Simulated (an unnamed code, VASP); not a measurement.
# MoSe2 in two plane-wave programs, part 2 of 2

One calculation is typed for both programs; each brings its own data sets. How far apart do they land? The structure shown comes from an earlier run, which isn't shown and may have moved the atoms alone.

VASP 6.6.1 and the unnamed code.

So far: Starting point; the unnamed code: elastic constants, PBEsol.

## Step 3: VASP: elastic constants, PBEsol

Level of this step: PBEsol, no spin polarisation; plane waves and PAW (Mo_sv, Se) (VASP).

The same cell, functional, mesh and smearing now go to VASP, with its own data sets.

Lines of VASP's logs that name or quote its potential files are left out.

INCAR reads:

```
SYSTEM = MoSe2
PREC = Accurate
ENCUT = 500
EDIFF = 1E-08
NELM = 120
ISMEAR = 0
SIGMA = 0.02
LREAL = .FALSE.
ALGO = Normal
GGA = PS
NBANDS = 32
LASPH = .TRUE.
LORBIT = 11
LWAVE = .FALSE.
LCHARG = .FALSE.
ISIF = 3
IBRION = 6
NFREE = 2
POTIM = 0.015
NSW = 1
GGA_COMPAT = .FALSE.
EFERMI = MIDGAP
KPAR = 2
```

POSCAR reads:

```
MoSe2
1.0
    3.2692869016      0.0000000000      0.0000000000
   -1.6346434508      2.8312855090      0.0000000000
    0.0000000000      0.0000000000     13.1273673457
Mo Se
2 4
Direct
    0.6666666667      0.3333333333      0.7500000000
    0.3333333333      0.6666666667      0.2500000000
    0.3333333333      0.6666666667      0.8767875670
    0.6666666667      0.3333333333      0.3767875670
    0.3333333333      0.6666666667      0.6232124330
    0.6666666667      0.3333333333      0.1232124330
```

KPOINTS reads:

```
Automatic mesh
0
Gamma
9 9 2
0 0 0
```

The projector-augmented-wave data sets are Mo_sv and Se (PBE family, release 64).

Launch:

```console
$ mpirun -np 2 vasp_std
```

Numbers of over 12 decimals in the logs are rounded to 6 here.

Output:

```text
[banner, memory and clock lines left out]
running    2 mpi-ranks, on    1 nodes
 distrk:  each k-point on    1 cores,    2 groups
 distr:  one band on    1 cores,    1 groups

 POSCAR found type information on POSCAR MoSe
 POSCAR found :  2 types and       6 ions
|                                                                             |
|               ----> ADVICE to this user running VASP <----                  |
|                                                                             |
|     You enforced a specific xc type in the INCAR file but a different       |
|     [... a line on the potential file left out ...]
|     I HOPE YOU KNOW WHAT YOU ARE DOING!                                     |
|                                                                             |

 LDA part: xc-table for (Slater+PW92), standard interpolation
 POSCAR, INCAR and KPOINTS ok, starting setup
 FFT: planning ... GRIDC
 FFT: planning ... GRID_SOFT
 FFT: planning ... GRID
 WAVECAR not read
 entering main loop
       N       E                     dE             d eps       ncg     rms          rms(c)
DAV:   1     0.421050011824E+03    0.42105E+03   -0.28379E+04  1760   0.146E+03
DAV:   2    -0.213284033421E+02   -0.44238E+03   -0.42994E+03  1920   0.365E+02
DAV:   3    -0.449225859132E+02   -0.23594E+02   -0.23389E+02  1968   0.721E+01
DAV:   4    -0.453687606790E+02   -0.44617E+00   -0.44478E+00  1872   0.969E+00
DAV:   5    -0.453766584286E+02   -0.78977E-02   -0.78940E-02  1992   0.120E+00    0.272E+01
DAV:   6    -0.439930357501E+02    0.13836E+01   -0.13775E+01  1680   0.200E+01    0.757E+00
DAV:   7    -0.436460459370E+02    0.34699E+00   -0.88500E+00  1704   0.139E+01    0.697E+00
DAV:   8    -0.432644732821E+02    0.38157E+00   -0.14298E+00  1840   0.632E+00    0.178E+00
DAV:   9    -0.432667039444E+02   -0.22307E-02   -0.13268E-01  1960   0.174E+00    0.101E+00
DAV:  10    -0.432619550051E+02    0.47489E-02   -0.27382E-02  1872   0.992E-01    0.130E-01
DAV:  11    -0.432621119820E+02   -0.15698E-03   -0.99651E-04  1936   0.166E-01    0.602E-02
DAV:  12    -0.432620813159E+02    0.30666E-04   -0.25358E-04  1920   0.888E-02    0.173E-02
DAV:  13    -0.432620894096E+02   -0.80937E-05   -0.36923E-05  1872   0.309E-02    0.142E-02
DAV:  14    -0.432620895952E+02   -0.18561E-06   -0.64711E-06  2008   0.131E-02    0.190E-03
DAV:  15    -0.432620896877E+02   -0.92527E-07   -0.28851E-07  1872   0.273E-03    0.308E-03
DAV:  16    -0.432620896782E+02    0.95033E-08   -0.12012E-07  1896   0.198E-03    0.440E-04
DAV:  17    -0.432620896823E+02   -0.40945E-08   -0.89184E-09  1232   0.435E-04
   1 F= -.43262090E+02 E0= -.43262090E+02  d E =0.000000E+00
[... from here on, the cycles between the ionic steps are left out ...]
   2 F= -.43247387E+02 E0= -.43247387E+02  d E =0.000000E+00
  14 F= -.43260059E+02 E0= -.43260059E+02  d E =0.000000E+00
  15 F= -.43260059E+02 E0= -.43260059E+02  d E =0.000000E+00
  16 F= -.43259012E+02 E0= -.43259012E+02  d E =0.000000E+00
  17 F= -.43259012E+02 E0= -.43259012E+02  d E =0.000000E+00
  18 F= -.43261121E+02 E0= -.43261121E+02  d E =0.000000E+00
  19 F= -.43261121E+02 E0= -.43261121E+02  d E =0.000000E+00
  20 F= -.43261075E+02 E0= -.43261075E+02  d E =0.000000E+00
 Finite differences progress:
  Degree of freedom:  10/ 10
  Displacement:        1/  2
  Total:              19/ 20
 bond charge predicted
       N       E                     dE             d eps       ncg     rms          rms(c)
DAV:   1    -0.432579558891E+02    0.31188E-02   -0.81155E-01  1560   0.309E+00    0.544E-01
DAV:   2    -0.432597049803E+02   -0.17491E-02   -0.23186E-02  1904   0.574E-01    0.239E-01
DAV:   3    -0.432596619394E+02    0.43041E-04   -0.38669E-04  1712   0.106E-01    0.135E-01
DAV:   4    -0.432596545366E+02    0.74028E-05   -0.11727E-04  1864   0.519E-02    0.213E-02
DAV:   5    -0.432596508055E+02    0.37311E-05   -0.43990E-05  1880   0.363E-02    0.112E-02
DAV:   6    -0.432596493135E+02    0.14919E-05   -0.76912E-06  1928   0.132E-02    0.424E-03
DAV:   7    -0.432596491691E+02    0.14442E-06   -0.79149E-07  1856   0.425E-03    0.270E-03
DAV:   8    -0.432596491940E+02   -0.24848E-07   -0.17505E-07  1760   0.274E-03    0.661E-04
DAV:   9    -0.432596491887E+02    0.53069E-08   -0.37896E-08  1440   0.958E-04
  21 F= -.43259649E+02 E0= -.43259649E+02  d E =0.000000E+00
 Finite differences progress:
  Degree of freedom:  10/ 10
  Displacement:        2/  2
  Total:              20/ 20
```

Hardware: 2 MPI ranks of Intel Xeon Platinum 8375C at 2.90GHz (Ice Lake), shared host.

OUTCAR, selected parts (step 3):

```text
ion  position               nearest neighbor table
   1  0.667  0.333  0.750-   3 2.52   5 2.52   3 2.52   5 2.52   3 2.52   5 2.52
   2  0.333  0.667  0.250-   4 2.52   6 2.52   4 2.52   6 2.52   4 2.52   6 2.52
   3  0.333  0.667  0.877-   1 2.52   1 2.52   1 2.52
   4  0.667  0.333  0.377-   2 2.52   2 2.52   2 2.52
   5  0.333  0.667  0.623-   1 2.52   1 2.52   1 2.52
   6  0.667  0.333  0.123-   2 2.52   2 2.52   2 2.52

  LATTYP: Found a hexagonal cell.
 ALAT       =     3.2692869016
 C/A-ratio  =     4.0153610683

 Subroutine GETGRP returns: Found 24 space group operations
 (whereof 12 operations were pure point group operations)

The static configuration has the point symmetry D_3d.
 The point group associated with its full space group is D_6h.

 Found     24 irreducible k-points:

   k-points           NKPTS =     24   k-points in BZ     NKDIM =     24   number of bands    NBANDS=     32

   dimension x,y,z NGX =    24 NGY =   24 NGZ =   96
   dimension x,y,z NGXF=    48 NGYF=   48 NGZF=  192

   ENCUT  =  500.0 eV  36.75 Ry    6.06 a.u.   5.96  5.96 23.93*2*pi/ulx,y,z

   NELECT =      52.0000    total number of electrons

 k-points in reciprocal lattice and weights: Automatic mesh
   0.00000000  0.00000000  0.00000000       0.006
   0.11111111  0.00000000  0.00000000       0.037
   0.22222222 -0.00000000  0.00000000       0.037
   0.33333333 -0.00000000  0.00000000       0.037
   0.44444444 -0.00000000  0.00000000       0.037
   0.11111111  0.11111111  0.00000000       0.037
   0.22222222  0.11111111  0.00000000       0.074
   0.33333333  0.11111111  0.00000000       0.074
   0.44444444  0.11111111  0.00000000       0.037
[...]
0.33333333  0.22222222  0.50000000       0.074
   0.33333333  0.33333333  0.50000000       0.012

 average (electrostatic) potential at core
       1 -75.3661       2 -75.3641       3 -52.0279       4 -52.0205       5 -52.0303
       6 -52.0185

 E-fermi :   6.6961

 k-point     1 :       0.0000    0.0000    0.0000
  band No.  band energies     occupation
    ...
     22       4.7703      2.00000
     23       4.7703      2.00000
     24       5.1103      2.00000
     25       5.2990      2.00000
     26       6.2001      2.00000
     27       8.8326      0.00000
     28       8.8326      0.00000
     29       8.8871      0.00000
     30       8.8871      0.00000
     31       9.0461      0.00000
    ...

 k-point     2 :       0.1111    0.0000    0.0000
  band No.  band energies     occupation
    ...
     22       4.4967      2.00000
     23       4.7392      2.00000
     24       5.1479      2.00000
     25       5.5733      2.00000
     26       5.9429      2.00000
     27       8.3901      0.00000
     28       8.4371      0.00000
     29       8.5296      0.00000
     30       8.6518      0.00000
     31       8.7626      0.00000
    ...

 k-point     3 :       0.2222   -0.0000    0.0000
  band No.  band energies     occupation
    ...
     22       4.3555      2.00000
     23       4.3869      2.00000
     24       5.0420      2.00000
     25       5.1076      2.00000
     26       5.2379      2.00000
     27       7.5102      0.00000
     28       8.2097      0.00000
     29       8.2392      0.00000
     30       8.2922      0.00000
     31       8.4555      0.00000
    ...

 Eigenvectors and eigenvalues of the dynamical matrix
 ----------------------------------------------------

   1 f  =   10.608533 THz    66.655377 2PiTHz  353.862562 cm-1    43.873346 meV
             X         Y         Z           dx          dy          dz
      1.634643  0.943762  9.845526     0.000000    0.000000    0.557911
     -0.000000  1.887524  3.281842     0.000000   -0.000000   -0.557911
     -0.000000  1.887524 11.509912    -0.000000   -0.000000   -0.307193
      1.634643  0.943762  4.946229    -0.000000    0.000000    0.307193
     -0.000000  1.887524  8.181139     0.000000   -0.000000   -0.307193
      1.634643  0.943762  1.617455    -0.000000    0.000000    0.307193

   2 f  =   10.532388 THz    66.176947 2PiTHz  351.322655 cm-1    43.558438 meV
             X         Y         Z           dx          dy          dz
      1.634643  0.943762  9.845526     0.000000    0.000000    0.557690
     -0.000000  1.887524  3.281842    -0.000000    0.000000    0.557690
     -0.000000  1.887524 11.509912    -0.000000   -0.000000   -0.307393
      1.634643  0.943762  4.946229     0.000000   -0.000000   -0.307393
     -0.000000  1.887524  8.181139     0.000000   -0.000000   -0.307393
      1.634643  0.943762  1.617455     0.000000   -0.000000   -0.307393

   3 f  =    8.583342 THz    53.930731 2PiTHz  286.309485 cm-1    35.497836 meV
             X         Y         Z           dx          dy          dz
      1.634643  0.943762  9.845526    -0.557788   -0.000003    0.000000
     -0.000000  1.887524  3.281842    -0.557788   -0.000003   -0.000000
     -0.000000  1.887524 11.509912     0.307305    0.000002   -0.000000
      1.634643  0.943762  4.946229     0.307305    0.000002   -0.000000
     -0.000000  1.887524  8.181139     0.307305    0.000002   -0.000000
      1.634643  0.943762  1.617455     0.307305    0.000002    0.000000

   4 f  =    8.583342 THz    53.930731 2PiTHz  286.309485 cm-1    35.497836 meV
             X         Y         Z           dx          dy          dz
      1.634643  0.943762  9.845526    -0.000003    0.557788   -0.000000
     -0.000000  1.887524  3.281842    -0.000003    0.557788   -0.000000
     -0.000000  1.887524 11.509912     0.000002   -0.307305    0.000000
      1.634643  0.943762  4.946229     0.000002   -0.307305   -0.000000
     -0.000000  1.887524  8.181139     0.000002   -0.307305    0.000000
      1.634643  0.943762  1.617455     0.000002   -0.307305    0.000000

   5 f  =    8.581202 THz    53.917281 2PiTHz  286.238079 cm-1    35.488983 meV
             X         Y         Z           dx          dy          dz
      1.634643  0.943762  9.845526     0.558323    0.000006    0.000000
     -0.000000  1.887524  3.281842    -0.558323   -0.000006   -0.000000
     -0.000000  1.887524 11.509912    -0.306819   -0.000003    0.000000
      1.634643  0.943762  4.946229     0.306819    0.000003   -0.000000
     -0.000000  1.887524  8.181139    -0.306819   -0.000003    0.000000
      1.634643  0.943762  1.617455     0.306819    0.000003    0.000000

   6 f  =    8.581202 THz    53.917281 2PiTHz  286.238079 cm-1    35.488983 meV
             X         Y         Z           dx          dy          dz
      1.634643  0.943762  9.845526     0.000006   -0.558323    0.000000
     -0.000000  1.887524  3.281842    -0.000006    0.558323   -0.000000
     -0.000000  1.887524 11.509912    -0.000003    0.306819   -0.000000
      1.634643  0.943762  4.946229     0.000003   -0.306819    0.000000
     -0.000000  1.887524  8.181139    -0.000003    0.306819   -0.000000
      1.634643  0.943762  1.617455     0.000003   -0.306819    0.000000

   7 f  =    7.270320 THz    45.680769 2PiTHz  242.511776 cm-1    30.067615 meV
             X         Y         Z           dx          dy          dz
      1.634643  0.943762  9.845526    -0.000000   -0.000000   -0.000000
     -0.000000  1.887524  3.281842     0.000000   -0.000000   -0.000000
     -0.000000  1.887524 11.509912     0.000000    0.000000   -0.500000
      1.634643  0.943762  4.946229    -0.000000    0.000000   -0.500000
     -0.000000  1.887524  8.181139     0.000000   -0.000000    0.500000
      1.634643  0.943762  1.617455     0.000000   -0.000000    0.500000

   8 f  =    7.233519 THz    45.449542 2PiTHz  241.284229 cm-1    29.915418 meV
             X         Y         Z           dx          dy          dz
      1.634643  0.943762  9.845526     0.000000    0.000000    0.000000
     -0.000000  1.887524  3.281842     0.000000   -0.000000   -0.000000
     -0.000000  1.887524 11.509912    -0.000000   -0.000000    0.500000
      1.634643  0.943762  4.946229    -0.000000    0.000000   -0.500000
     -0.000000  1.887524  8.181139    -0.000000    0.000000   -0.500000
      1.634643  0.943762  1.617455     0.000000   -0.000000    0.500000

   9 f  =    5.055572 THz    31.765098 2PiTHz  168.635743 cm-1    20.908158 meV
             X         Y         Z           dx          dy          dz
      1.634643  0.943762  9.845526     0.000000   -0.000000   -0.000000
     -0.000000  1.887524  3.281842    -0.000000    0.000000   -0.000000
     -0.000000  1.887524 11.509912    -0.500000   -0.000001   -0.000000
      1.634643  0.943762  4.946229    -0.500000   -0.000001    0.000000
     -0.000000  1.887524  8.181139     0.500000    0.000001   -0.000000
      1.634643  0.943762  1.617455     0.500000    0.000001   -0.000000

  10 f  =    5.055572 THz    31.765098 2PiTHz  168.635743 cm-1    20.908158 meV
             X         Y         Z           dx          dy          dz
      1.634643  0.943762  9.845526     0.000000   -0.000000    0.000000
     -0.000000  1.887524  3.281842     0.000000   -0.000000   -0.000000
     -0.000000  1.887524 11.509912    -0.000001    0.500000    0.000000
      1.634643  0.943762  4.946229    -0.000001    0.500000    0.000000
     -0.000000  1.887524  8.181139     0.000001   -0.500000    0.000000
      1.634643  0.943762  1.617455     0.000001   -0.500000   -0.000000

  11 f  =    5.022933 THz    31.560020 2PiTHz  167.547014 cm-1    20.773173 meV
             X         Y         Z           dx          dy          dz
      1.634643  0.943762  9.845526     0.000000   -0.000000   -0.000000
     -0.000000  1.887524  3.281842     0.000000   -0.000000    0.000000
     -0.000000  1.887524 11.509912    -0.500000    0.000001    0.000000
      1.634643  0.943762  4.946229     0.500000   -0.000001   -0.000000
     -0.000000  1.887524  8.181139     0.500000   -0.000001    0.000000
      1.634643  0.943762  1.617455    -0.500000    0.000001    0.000000

  12 f  =    5.022933 THz    31.560020 2PiTHz  167.547014 cm-1    20.773173 meV
             X         Y         Z           dx          dy          dz
      1.634643  0.943762  9.845526     0.000000   -0.000000    0.000000
     -0.000000  1.887524  3.281842     0.000000    0.000000    0.000000
     -0.000000  1.887524 11.509912     0.000001    0.500000    0.000000
      1.634643  0.943762  4.946229    -0.000001   -0.500000   -0.000000
     -0.000000  1.887524  8.181139    -0.000001   -0.500000    0.000000
      1.634643  0.943762  1.617455     0.000001    0.500000    0.000000

  13 f  =    0.956999 THz     6.013000 2PiTHz   31.922041 cm-1     3.957827 meV
             X         Y         Z           dx          dy          dz
      1.634643  0.943762  9.845526     0.000000    0.000000   -0.434436
     -0.000000  1.887524  3.281842    -0.000000   -0.000000    0.434436
     -0.000000  1.887524 11.509912     0.000000    0.000000   -0.394503
      1.634643  0.943762  4.946229    -0.000000   -0.000000    0.394503
     -0.000000  1.887524  8.181139     0.000000    0.000000   -0.394503
      1.634643  0.943762  1.617455    -0.000000   -0.000000    0.394503
    [... 43 further lines ...]
     -0.000000  1.887524  8.181139    -0.313084   -0.239879   -0.000000
      1.634643  0.943762  1.617455    -0.313084   -0.239879   -0.000000

 ELASTIC MODULI CONTR FROM IONIC RELAXATION (kBar)
 Direction    XX          YY          ZZ          XY          YZ          ZX
 --------------------------------------------------------------------------------
 XX        -382.2203   -234.0969   -844.8387     -0.0000     -0.0000     -0.0000
 YY        -234.0969   -382.2203   -844.8387      0.0000      0.0000     -0.0000
 ZZ        -844.8387   -844.8387  -2316.1849     -0.0000     -0.0000     -0.0000
 XY          -0.0000      0.0000     -0.0000    -74.0617      0.0000      0.0000
 YZ           0.0000     -0.0000     -0.0000      0.0000  -1113.3236     -0.0000
 ZX          -0.0000     -0.0000     -0.0000     -0.0000     -0.0000  -1113.3220
 --------------------------------------------------------------------------------

 TOTAL ELASTIC MODULI (kBar)
 Direction    XX          YY          ZZ          XY          YZ          ZX
 --------------------------------------------------------------------------------
 XX        1821.6578    405.9145     68.3456     -0.0000     -0.0000     -0.0000
 YY         405.9145   1821.6578     68.3456      0.0000      0.0000     -0.0000
 ZZ          68.3456     68.3456    278.3730     -0.0000     -0.0000     -0.0000
 XY          -0.0000      0.0000     -0.0000    707.8717      0.0000      0.0000
 YZ           0.0000     -0.0000     -0.0000      0.0000    133.8511     -0.0000
 ZX          -0.0000     -0.0000     -0.0000     -0.0000     -0.0000    133.8520
 --------------------------------------------------------------------------------

 total charge
# of ion       s       p       d       tot
------------------------------------------
    1        2.281   6.192   3.983  12.456
    2        2.281   6.192   3.983  12.456
    3        1.480   2.326   0.067   3.873
    4        1.480   2.326   0.067   3.873
    5        1.480   2.326   0.067   3.873
    6        1.480   2.326   0.067   3.873
--------------------------------------------------
tot         10.480  21.689   8.235  40.405

[... 3 further parts left out ...]
```

This run has no spin polarisation, so a moment on Mo, if there is one, isn't seen.

Levels, forces or a CONTCAR printed for this step are those of its last displaced cell, not of the structure at rest.

## Step 4: Differences

Known differences besides the potentials themselves: the data sets hold 92 valence electrons in the unnamed code (on its default PAW (the set named soft_2) files) and 52 in VASP; the cutoff is 420 eV in the unnamed code and 500 eV in VASP; the unnamed code makes its cores anew for this functional, VASP keeps those of its PBE data sets; VASP takes each elastic constant from one size of strain, the unnamed code from those that its log lists. Total energies have different zeros and are not compared.

The two programs side by side:

| quantity | unnamed code | VASP | difference |
| --- | --- | --- | --- |
| C11 (GPa) | 181.9 | 182.2 | -0.15 % |
| C22 (GPa) | 181.9 | 182.2 | -0.15 % |
| C33 (GPa) | 27.8 | 27.8 | -0.25 % |
| C12 (GPa) | 40.3 | 40.6 | -0.79 % |
| C13 (GPa) | 6.9 | 6.8 | +0.51 % |
| C23 (GPa) | 6.9 | 6.8 | +0.51 % |
| C44 (GPa) | 13.3 | 13.4 | -0.62 % |
| C55 (GPa) | 13.3 | 13.4 | -0.62 % |
| C66 (GPa) | 70.8 | 70.8 | +0.04 % |

## Step 5: Summary of results

```
difference in C12 (elastic constants, PBEsol) : -0.79 %
```

In words: The difference in C12 is -0.79 % (elastic constants, PBEsol), within the 5 % picked in this series as the mark of a large difference. The data sets hold unlike numbers of valence electrons (92 in the unnamed code and 52 in VASP), so part of the differences may come from the potentials. Such differences can come from data sets, numerical settings and the points named under the comparisons, not from the functional's error against experiment.

[Lines on the potential files, build, host, timing and source positions are cut from VASP's logs without a mark.]

[Logs are printed without paths, hosts, clocks, repeated set-up lines and the standing remarks that a program may print on its own settings, such as how far it seeks lower states.]

[Hosts, paths, dates, database ids (printed as entryN), source tags and the programs' standing remarks are cut or masked in the printed files.]

[VASP runs that did not converge can be left out without a line of their own.]
